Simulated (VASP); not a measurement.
# MgO (Fm-3m) in VASP: notebook

The runs below take MgO through single point, with LDA.

Everything below comes from runs of VASP 6.6.1. Logs are shortened: lines on timing, memory, paths and dates and some standing lists are left out, and cuts for length are marked.

**The experiment to reproduce.**

From “Electronic structure of alkaline earth and post-transition metal oxides”, 2009, arxiv:0908.1581, for a bulk crystal of MgO: band gap 7.83 eV.

How close the calculation comes is told below.

### Step 1. The crystal as given

Symmetry: Fm-3m, No. 225, cubic system. Conventional cell: a = 4.270 Å, b = 4.270 Å, c = 4.270 Å, α = 90.00°, β = 90.00°, γ = 90.00°. Around Mg (site symmetry m-3m) lie 6 O at 2.14 Å. O (site symmetry m-3m) is surrounded by 6 Mg at 2.14 Å.

### Step 2. Single point, LDA

File INCAR:

```
PREC = Accurate ; ENCUT = 520
EDIFF = 1E-6 ; ISMEAR = 0
SIGMA = 0.01 ; LREAL = F
LASPH = T ; NELM = 80
ALGO = Normal ; ISIF = 2
LWAVE = F ; LCHARG = T
GGA = CA ; LELF = T
LVHAR = T ; NBANDS = 11
```

File KPOINTS:

```
regular mesh
0
Gamma
  8 8 8
```

File POSCAR:

```
MgO
1.0
    0.0000000000      2.1351500000      2.1351500000
    2.1351500000      0.0000000000      2.1351500000
    2.1351500000      2.1351500000      0.0000000000
Mg O
1 1
Direct
    0.0000000000      0.0000000000      0.0000000000
    0.5000000000      0.5000000000      0.5000000000
```

Potentials or basis: VASP PAW LDA potentials, release 64 (Mg, O).

On the command line:

```console
$ cat potpaw_LDA.64/Mg/POTCAR potpaw_LDA.64/O/POTCAR > POTCAR
$ mpirun -np 1 vasp_std > vasp.out
```

OUTCAR:

```text
PREC = Accurate
   ENCUT = 520
   EDIFF = 1E-6
   ISMEAR = 0
   LREAL = F
   LASPH = T
   NELM = 80
   ISIF = 2
   GGA = CA

 ion  position               nearest neighbor table
   1  0.000  0.000  0.000-   2 2.14   2 2.14   2 2.14   2 2.14   2 2.14   2 2.14
   2  0.500  0.500  0.500-   1 2.14   1 2.14   1 2.14   1 2.14   1 2.14   1 2.14

  LATTYP: Found a face centered cubic cell.
 ALAT       =     4.2703000000

  Lattice vectors:

 A1 = (   0.0000000000,   2.1351500000,   2.1351500000)
 A2 = (   2.1351500000,   0.0000000000,   2.1351500000)
 A3 = (   2.1351500000,   2.1351500000,   0.0000000000)

Analysis of symmetry for initial positions (statically):
=====================================================================
 Subroutine PRICEL returns:
 Original cell was already a primitive cell.

 Routine SETGRP: Setting up the symmetry group for a
 face centered cubic supercell.

 Subroutine GETGRP returns: Found 48 space group operations
 (whereof 48 operations were pure point group operations)
 out of a pool of 48 trial point group operations.

The static configuration has the point symmetry O_h .

Analysis of symmetry for dynamics (positions and initial velocities):
=====================================================================
 Subroutine PRICEL returns:
 Original cell was already a primitive cell.

 Routine SETGRP: Setting up the symmetry group for a
 face centered cubic supercell.

 Subroutine GETGRP returns: Found 48 space group operations
 (whereof 48 operations were pure point group operations)
 out of a pool of 48 trial point group operations.

The dynamic configuration has the point symmetry O_h .

 Subroutine INISYM returns: Found 48 space group operations
 (whereof 48 operations are pure point group operations),
 and found     1 'primitive' translations

----------------------------------------------------------------------------------------

                                     Primitive cell

  volume of cell :      19.4677

  direct lattice vectors                    reciprocal lattice vectors
     0.000000000  2.135150000  2.135150000    -0.234175585  0.234175585  0.234175585
     2.135150000  0.000000000  2.135150000     0.234175585 -0.234175585  0.234175585
     2.135150000  2.135150000  0.000000000     0.234175585  0.234175585 -0.234175585

  length of vectors
     3.019558088  3.019558088  3.019558088     0.405604011  0.405604011  0.405604011

  position of ions in fractional coordinates (direct lattice)
     0.000000000  0.000000000  0.000000000
     0.500000000  0.500000000  0.500000000

  ion indices of the primitive-cell ions
   primitive index   ion index
                 1           1
                 2           2

----------------------------------------------------------------------------------------

 KPOINTS: regular mesh

Automatic generation of k-mesh.
 Grid dimensions read from file:
 generate k-points for:    8    8    8

 Generating k-lattice:

  Cartesian coordinates                     Fractional coordinates (reciprocal lattice)
    -0.029271948  0.029271948  0.029271948     0.125000000  0.000000000  0.000000000
     0.029271948 -0.029271948  0.029271948     0.000000000  0.125000000  0.000000000
     0.029271948  0.029271948 -0.029271948     0.000000000  0.000000000  0.125000000

  Length of vectors
     0.050700501  0.050700501  0.050700501

  Shift w.r.t. Gamma in fractional coordinates (k-lattice)
     0.000000000  0.000000000  0.000000000

 Subroutine IBZKPT returns following result:
 ===========================================

 Found     29 irreducible k-points:

 Following reciprocal coordinates:
            Coordinates               Weight
  0.000000  0.000000  0.000000      1.000000
  0.125000  0.000000  0.000000      8.000000
  0.250000  0.000000  0.000000      8.000000
  0.375000  0.000000  0.000000      8.000000
  0.500000  0.000000  0.000000      4.000000
  0.125000  0.125000  0.000000      6.000000
[... 16 lines left out ...]
  0.500000  0.250000  0.125000     48.000000
 -0.375000  0.250000  0.125000     24.000000
 [... further k-points ...]
   k-points           NKPTS =     29   k-points in BZ     NKDIM =     29   number of bands    NBANDS=     11
   number of dos      NEDOS =    301   number of ions     NIONS =      2
   total plane-waves  NPLWV =  13824
   dimension x,y,z NGX =    24 NGY =   24 NGZ =   24
   dimension x,y,z NGXF=    48 NGYF=   48 NGZF=   48
   ions per type =               1   1
   NGX,Y,Z   is equivalent  to a cutoff of  13.21, 13.21, 13.21 a.u.
   NGXF,Y,Z  is equivalent  to a cutoff of  26.43, 26.43, 26.43 a.u.
 SYSTEM =  unknown system
   PREC   = accura    normal or accurate (medium, high low for compatibility)
   ISTART =      0    job   : 0-new  1-cont  2-samecut
   ICHARG =      2    charge: 1-file 2-atom 10-const
   ISPIN  =      1    spin polarized calculation?
   LNONCOLLINEAR =      F non collinear calculations
   LSORBIT =      F    spin-orbit coupling
   LASPH  =      T    aspherical Exc in radial PAW
   ENCUT  =  520.0 eV  38.22 Ry    6.18 a.u.   5.61  5.61  5.61*2*pi/ulx,y,z
   NELM   =     80;   NELMIN=  2; NELMDL= -5     # of ELM steps
   EDIFF  = 0.1E-05   stopping-criterion for ELM
   LREAL  =      F    real-space projection
   EDIFFG = 0.1E-04   stopping-criterion for IOM
   NSW    =      0    number of steps for IOM
   IBRION =     -1    ionic relax: 0-MD 1-quasi-New 2-CG
   NFREE  =      0    steps in history (QN), initial steepest desc. (CG)
   ISIF   =      2    stress and relaxation
   ISYM   =      2    0-nonsym 1-usesym 2-fastsym
   POTIM  = 0.5000    time-step for ionic-motion
   TEBEG  =    0.0;   TEEND  =   0.0 temperature during run
   PSTRESS=    0.0 pullay stress
   NELECT =       8.0000    total number of electrons
   NUPDOWN=      -1.0000    fix difference up-down
   EMIN   =  10.00;   EMAX   =-10.00  energy-range for DOS
   EFERMI =   0.00;   METHOD = LEGACY
   ISMEAR =     0;   SIGMA  =   0.01  broadening in eV -4-tet -1-fermi 0-gaus
   EFERMI_NEDOS =   21; number of points for ismear=-14 and -15
   IALGO  =     38    algorithm
   IMIX   =      4    mixing-type and parameters
     AMIX     =   0.40;   BMIX     =  1.00
     AMIX_MAG =   1.60;   BMIX_MAG =  1.00
  volume/ion in A,a.u.               =       9.73        65.69
  Fermi-wavevector in a.u.,A,eV,Ry     =   1.217119  2.300022 20.155386  1.481379
  Thomas-Fermi vector in A             =   2.352450
   LORBIT       =      0    0 simple, 1 ext, 2 COOP (PROOUT), +10 PAW based schemes
   GGA     = CA    functional components
   LHFCALC =     F    Hartree Fock is set to
   AEXX    =    0.0000 exact exchange contribution
   IVDW    =     0    specifies the selected vdW correction
   LEPSILON=     F    determine dielectric tensor
   LRPA    =     F    only Hartree local field effects (RPA)
 non-spin polarized calculation
 Gauss-broadening in eV      SIGMA  =   0.01
  energy-cutoff  :      520.00
  volume of cell :       19.47
 maximum number of plane-waves:       544
 NGX is ok and might be reduce to    24
   NGX = 11   NGY = 11   NGZ = 11

 number of electron       8.0000002 magnetization

 Free energy of the ion-electron system (eV)
  ---------------------------------------------------
  ext. energy  EPLUGINS =         0.00000000
  ---------------------------------------------------
  free energy    TOTEN  =       -13.37378139 eV

  energy without entropy =      -13.37378139  energy(sigma->0) =      -13.37378139

 E-fermi :   2.6679     XC(G=0): -11.3945

 val. band max:        2.5749128402   @ k =   0.0000   0.0000   0.0000
 cond. band min:       6.8405065674   @ k =   0.0000   0.0000   0.0000
 fundamental gap:      4.2655937273
 Fermi energy:         2.6678624929

 k-point     1 :       0.0000    0.0000    0.0000
  band No.  band energies     occupation
      1     -14.2167      2.00000
      2       2.5749      2.00000
      3       2.5749      2.00000
      4       2.5749      2.00000
      5       6.8405      0.00000
      6      17.8758      0.00000
      7      17.8758      0.00000
      8      17.8758      0.00000
      9      21.7943      0.00000
     10      23.3871      0.00000
     11      23.3871      0.00000

 k-point     2 :       0.1250    0.0000    0.0000
  band No.  band energies     occupation
      1     -14.0582      2.00000
      2       1.6226      2.00000
      3       2.4771      2.00000
      4       2.4771      2.00000
      5       7.7536      0.00000
      6      16.2375      0.00000
      7      18.2075      0.00000
      8      18.2075      0.00000
      9      22.3174      0.00000
     10      22.3174      0.00000
     11      23.7286      0.00000

 k-point     3 :       0.2500    0.0000    0.0000
  band No.  band energies     occupation
      1     -13.6461      2.00000
      2      -0.0445      2.00000
      3       2.2515      2.00000
      4       2.2515      2.00000
      5       9.1859      0.00000
      6      14.6705      0.00000
      7      18.6012      0.00000
      8      18.6012      0.00000
      9      21.9401      0.00000
     10      21.9401      0.00000
     11      23.5559      0.00000

 k-point     4 :       0.3750    0.0000    0.0000
  band No.  band energies     occupation
      1     -13.1816      2.00000
      2      -1.4118      2.00000
      3       2.0392      2.00000
      4       2.0392      2.00000
      5       9.9340      0.00000
      6      14.3588      0.00000
      7      18.3440      0.00000
      8      18.3440      0.00000
      9      22.8125      0.00000
     10      23.2321      0.00000
     11      23.2321      0.00000
[... 239 lines left out ...]
 k-point    22 :       0.3750    0.2500    0.1250
  band No.  band energies     occupation
      1     -13.3502      2.00000
      2      -0.3866      2.00000
      3       1.4538      2.00000
      4       1.9846      2.00000
      5      10.5407      0.00000
      6      13.6764      0.00000
      7      16.8955      0.00000
      8      19.3306      0.00000
      9      20.0198      0.00000
     10      24.2158      0.00000
     11      27.3274      0.00000

 k-point    23 :       0.5000    0.2500    0.1250
  band No.  band energies     occupation
      1     -12.9836      2.00000
      2      -1.0554      2.00000
      3       0.8948      2.00000
      4       1.7400      2.00000
      5      11.5682      0.00000
      6      13.7433      0.00000
      7      15.7532      0.00000
      8      18.9105      0.00000
      9      21.5198      0.00000
     10      24.1409      0.00000
     11      27.5618      0.00000

 k-point    24 :      -0.3750    0.2500    0.1250
  band No.  band energies     occupation
      1     -12.8208      2.00000
      2      -1.3397      2.00000
      3       0.6940      2.00000
      4       1.6232      2.00000
      5      11.7906      0.00000
      6      14.1739      0.00000
      7      15.3524      0.00000
      8      18.6676      0.00000
      9      22.3535      0.00000
     10      23.7731      0.00000
     11      27.7184      0.00000

 [... further k-points ...]
[... 5 lines left out ...]
  --------------------------------------------------------------------------------------
  -------------------------------------------------------------------------------------
  Total       -1.6094449     -1.6094449     -1.6094449      0.0000000      0.0000000      0.0000000
  in kB     -132.4559687   -132.4559687   -132.4559687      0.0000000      0.0000000      0.0000000
  external PRESSURE =    -132.4559687 kB  Pullay stress =       0.0000000 kB

 VOLUME and BASIS-vectors are now :
 -----------------------------------------------------------------------------
  energy-cutoff  :      520.00
  volume of cell :       19.47
      direct lattice vectors                 reciprocal lattice vectors
     0.000000000  2.135150000  2.135150000    -0.234175585  0.234175585  0.234175585
     2.135150000  0.000000000  2.135150000     0.234175585 -0.234175585  0.234175585
     2.135150000  2.135150000  0.000000000     0.234175585  0.234175585 -0.234175585

 POSITION                                       TOTAL-FORCE (eV/Angst)
 -----------------------------------------------------------------------------------
      0.00000      0.00000      0.00000        -0.000000      0.000000     -0.000000
      2.13515      2.13515      2.13515         0.000000     -0.000000      0.000000
 -----------------------------------------------------------------------------------
    total drift:                               -0.000000     -0.000000      0.000000

  FREE ENERGIE OF THE ION-ELECTRON SYSTEM (eV)
  ---------------------------------------------------
  free  energy   TOTEN  =       -13.3737813934 eV

  energy  without entropy=      -13.3737813934  energy(sigma->0) =      -13.37378139
```

Run time: 3.7 s. Hardware: 1 thread of Intel Xeon 6975P-C (Granite Rapids), shared host; peak memory 0.12 GiB.

Results:

```yaml
Free_energy: -13.3738 eV
Pressure: -13.2 GPa
Band_gap_on_the_k_mesh: 4.27 eV, direct
```

Caveat: the cell was measured hot, at 1305 K.

[end of part 1 of 2]
